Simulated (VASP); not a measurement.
# Sr4Ga in VASP: single point with PBEsol

Aim: the single point of Sr4Ga with PBEsol.

Program: VASP 6.6.1. These are calculated values, not measurements. Logs are shortened: lines on timing, memory, paths and dates and some standing lists are left out, and cuts for length are marked.

### Step 1. The cell of the first run

The cell holds a slab with vacuum, 5 atoms: a = 4.670 Å, b = 4.670 Å, c = 26.005 Å, α = 90.00°, β = 90.00°, γ = 90.00°.

### Step 2. Single point, PBEsol

File INCAR:

```
ALGO = Normal ; DIPOL = 0.5 0.5 0.500
EDIFF = 1E-7 ; ENCUT = 520
GGA = PS ; IDIPOL = 3
ISIF = 2 ; ISMEAR = 0
LASPH = True ; LCHARG = True
LDIPOL = True ; LELF = True
LREAL = False ; LVACPOTAV = True
LVHAR = True ; LWAVE = False
NBANDS = 34 ; NELM = 60
PREC = Accurate ; SIGMA = 0.1
```

File KPOINTS:

```
k-points
0
Gamma
  6 6 1
```

File POSCAR:

```
Sr4Ga
1.0
    4.6699049180      0.0000000000      0.0000000000
    0.0000000000      4.6699049180      0.0000000000
    0.0000000000      0.0000000000     26.0048573770
Sr Ga
4 1
Direct
    0.5000000000      0.5000000000      0.3268620118
    0.0000000000      0.0000000000      0.4166511011
    0.5000000000      0.5000000000      0.5027185265
    0.0000000000      0.0000000000      0.5964852094
    0.2500000000      0.5000000000      0.6556368771
```

Potentials or basis: VASP PAW PBE potentials, release 64 (Sr_sv, Ga_d).

Started as:

```
> cat potpaw_PBE.64/Sr_sv/POTCAR potpaw_PBE.64/Ga_d/POTCAR > POTCAR
> mpirun -np 1 vasp_std > vasp.out
```

OUTCAR:

```text
EDIFF = 1E-7
   ENCUT = 520
   GGA = PS
   ISIF = 2
   ISMEAR = 0
   LASPH = True
   LREAL = False
   NELM = 60
   PREC = Accurate

 ion  position               nearest neighbor table
   1  0.500  0.500  0.327-   2 4.04   2 4.04   2 4.04   2 4.04   3 4.57
   2  0.000  0.000  0.417-   3 3.99   3 3.99   3 3.99   3 3.99   1 4.04   1 4.04   1 4.04   1 4.04
                             4 4.68
   3  0.500  0.500  0.503-   2 3.99   2 3.99   2 3.99   2 3.99   4 4.10   4 4.10   4 4.10   4 4.10
                             1 4.57
   4  0.000  0.000  0.596-   5 3.03   5 3.03   3 4.10   3 4.10   3 4.10   3 4.10   2 4.68
   5  0.250  0.500  0.656-   4 3.03   4 3.03

  LATTYP: Found a simple tetragonal cell.
 ALAT       =     4.6699049180
 C/A-ratio  =     5.5686053214

  Lattice vectors:

 A1 = (   4.6699049180,   0.0000000000,   0.0000000000)
 A2 = (   0.0000000000,   4.6699049180,   0.0000000000)
 A3 = (   0.0000000000,   0.0000000000,  26.0048573770)

Analysis of symmetry for initial positions (statically):
=====================================================================
 Subroutine PRICEL returns:
 Original cell was already a primitive cell.

 Routine SETGRP: Setting up the symmetry group for a
 simple tetragonal supercell.

 Subroutine GETGRP returns: Found  2 space group operations
 (whereof  2 operations were pure point group operations)
 out of a pool of 16 trial point group operations.

The static configuration has the point symmetry C_1h.

Analysis of symmetry for dynamics (positions and initial velocities):
=====================================================================
 Subroutine PRICEL returns:
 Original cell was already a primitive cell.

 Routine SETGRP: Setting up the symmetry group for a
 simple tetragonal supercell.

 Subroutine GETGRP returns: Found  2 space group operations
 (whereof  2 operations were pure point group operations)
 out of a pool of 16 trial point group operations.

The dynamic configuration has the point symmetry C_1h.

 Subroutine INISYM returns: Found  2 space group operations
 (whereof  2 operations are pure point group operations),
 and found     1 'primitive' translations

----------------------------------------------------------------------------------------

                                     Primitive cell

  volume of cell :     567.1142

  direct lattice vectors                    reciprocal lattice vectors
     4.669904918  0.000000000  0.000000000     0.214137122  0.000000000  0.000000000
     0.000000000  4.669904918  0.000000000     0.000000000  0.214137122  0.000000000
[... 90 lines left out ...]
   POTIM  = 0.5000    time-step for ionic-motion
   TEBEG  =    0.0;   TEEND  =   0.0 temperature during run
   PSTRESS=    0.0 pullay stress
   NELECT =      53.0000    total number of electrons
   NUPDOWN=      -1.0000    fix difference up-down
   EMIN   =  10.00;   EMAX   =-10.00  energy-range for DOS
   EFERMI =   0.00;   METHOD = LEGACY
   ISMEAR =     0;   SIGMA  =   0.10  broadening in eV -4-tet -1-fermi 0-gaus
   EFERMI_NEDOS =   21; number of points for ismear=-14 and -15
   IALGO  =     38    algorithm
   IMIX   =      4    mixing-type and parameters
     AMIX     =   0.40;   BMIX     =  1.00
     AMIX_MAG =   1.60;   BMIX_MAG =  1.00
  volume/ion in A,a.u.               =     113.42       765.42
  Fermi-wavevector in a.u.,A,eV,Ry     =   0.742922  1.403919  7.509507  0.551933
  Thomas-Fermi vector in A             =   1.837915
   LORBIT       =      0    0 simple, 1 ext, 2 COOP (PROOUT), +10 PAW based schemes
   GGA     = PS    functional components
   LHFCALC =     F    Hartree Fock is set to
   AEXX    =    0.0000 exact exchange contribution
   IVDW    =     0    specifies the selected vdW correction
   LEPSILON=     F    determine dielectric tensor
   LRPA    =     F    only Hartree local field effects (RPA)
 non-spin polarized calculation
 Gauss-broadening in eV      SIGMA  =   0.10
  energy-cutoff  :      520.00
  volume of cell :      567.11
 maximum number of plane-waves:     15337
   NGX = 17   NGY = 17   NGZ = 97

 dipolmoment           0.000000      0.000000     -0.534207 electrons x Angstroem

 number of electron      52.9999997 magnetization

 dipolmoment           0.000000      0.000000      0.187257 electrons x Angstroem

 Free energy of the ion-electron system (eV)
  ---------------------------------------------------
  ext. energy  EPLUGINS =         0.00000000
  ---------------------------------------------------
  free energy    TOTEN  =        -8.63231204 eV

  energy without entropy =       -8.59318044  energy(sigma->0) =       -8.61274624

 E-fermi :  -1.1959     XC(G=0):  -3.8539

 val. band max:       -1.2249281343   @ k =   0.0000   0.1667   0.0000
 cond. band min:      -1.1910540251   @ k =   0.1667   0.1667   0.0000
 fundamental gap:      0.0338741092
 Fermi energy:        -1.1959067687

 k-point     1 :       0.0000    0.0000    0.0000
  band No.  band energies     occupation
      1     -38.2707      2.00000
      2     -37.5401      2.00000
      3     -37.4826      2.00000
      4     -37.3126      2.00000
      5     -20.2878      2.00000
      6     -20.2217      2.00000
[... 581 lines left out ...]
     33      -0.2538      0.00000
     34      -0.0637      0.00000

------------------------ aborting loop because EDIFF is reached ----------------------------------------

  FORCE on cell =-STRESS in cart. coord.  units (eV):
  Direction    XX          YY          ZZ          XY          YZ          ZX
  --------------------------------------------------------------------------------------
  -------------------------------------------------------------------------------------
  Total       -1.5636492     -0.4986656     -0.1054311      0.0000000      0.0000000      0.9541136
  in kB       -4.4175284     -1.4088002     -0.2978578      0.0000000      0.0000000      2.6955050
  external PRESSURE =      -2.0413955 kB  Pullay stress =       0.0000000 kB

 VOLUME and BASIS-vectors are now :
 -----------------------------------------------------------------------------
  energy-cutoff  :      520.00
  volume of cell :      567.11
      direct lattice vectors                 reciprocal lattice vectors
     4.669904918  0.000000000  0.000000000     0.214137122  0.000000000  0.000000000
     0.000000000  4.669904918  0.000000000     0.000000000  0.214137122  0.000000000
     0.000000000  0.000000000 26.004857377     0.000000000  0.000000000  0.038454354

 POSITION                                       TOTAL-FORCE (eV/Angst)
 -----------------------------------------------------------------------------------
      2.33495      2.33495      8.50000         0.005514      0.000000     -0.089744
      0.00000      0.00000     10.83495         0.004321      0.000000      0.023395
      2.33495      2.33495     13.07312         0.008439      0.000000      0.252226
      0.00000      0.00000     15.51151        -0.690148      0.000000     -0.180547
      1.16748      2.33495     17.04974         0.671873      0.000000     -0.005331
 -----------------------------------------------------------------------------------
    total drift:                               -0.000037      0.000000      0.000031

  FREE ENERGIE OF THE ION-ELECTRON SYSTEM (eV)
  ---------------------------------------------------
  free  energy   TOTEN  =        -8.6323120372 eV

  energy  without entropy=       -8.5931804412  energy(sigma->0) =       -8.61274624

 vacuum level on the upper side and lower side of the slab         2.902         1.348
```

OSZICAR:

```text
N       E                     dE             d eps       ncg     rms          rms(c)
DAV:   1     0.437887487050E+03    0.43789E+03   -0.22342E+04  1224   0.122E+03
DAV:   2     0.393584523219E+02   -0.39853E+03   -0.39339E+03  1366   0.321E+02
DAV:   3    -0.576214061555E+01   -0.45121E+02   -0.44861E+02  1552   0.940E+01
DAV:   4    -0.917908267329E+01   -0.34169E+01   -0.33947E+01  1688   0.239E+01
[... 27 lines left out ...]
DAV:  32    -0.863230975879E+01   -0.10711E-05   -0.68492E-08   814   0.862E-04    0.136E-03
DAV:  33    -0.863231040535E+01   -0.64656E-06   -0.11360E-08   738   0.460E-04    0.160E-03
DAV:  34    -0.863231129807E+01   -0.89272E-06   -0.37102E-08   740   0.510E-04    0.482E-04
DAV:  35    -0.863231193827E+01   -0.64020E-06   -0.85128E-08   796   0.595E-04    0.111E-03
DAV:  36    -0.863231203718E+01   -0.98909E-07   -0.10819E-08   756   0.370E-04
   1 F= -.86323120E+01 E0= -.86127462E+01  d E =-.391316E-01
```

stdout:

```text
POSCAR found type information on POSCAR SrGa
 POSCAR found :  2 types and       5 ions
 scaLAPACK will be used
 -----------------------------------------------------------------------------
[... 23 lines left out ...]
|     Did not find any points to average over, which means that no vacuum     |
|     field-free region was found. Please increase the size of  your cell     |
|     in the dimension of the dipole correction to obtain accurate            |
|     workfunction values.                                                    |
|                                                                             |
 -----------------------------------------------------------------------------
```

Wall time 10 min (1 thread of Intel Xeon Platinum 8375C at 2.90GHz (Ice Lake), shared host); peak memory 0.7 GiB.

Results:

- Free energy: -8.6323 eV
- Largest force: 0.713 eV/Å
- Band gap on the k mesh: zero (an odd number of electrons rules out a gap without spin polarisation)

Forces in eV/Å, atoms in the order of the input:
```
Sr   0.006  0.000 -0.090
Sr   0.004  0.000  0.023
Sr   0.008  0.000  0.252
Sr  -0.690  0.000 -0.181
Ga   0.672  0.000 -0.005
```

Caveat: the PAW data sets were made with another functional, which shifts forces and pressure a little.
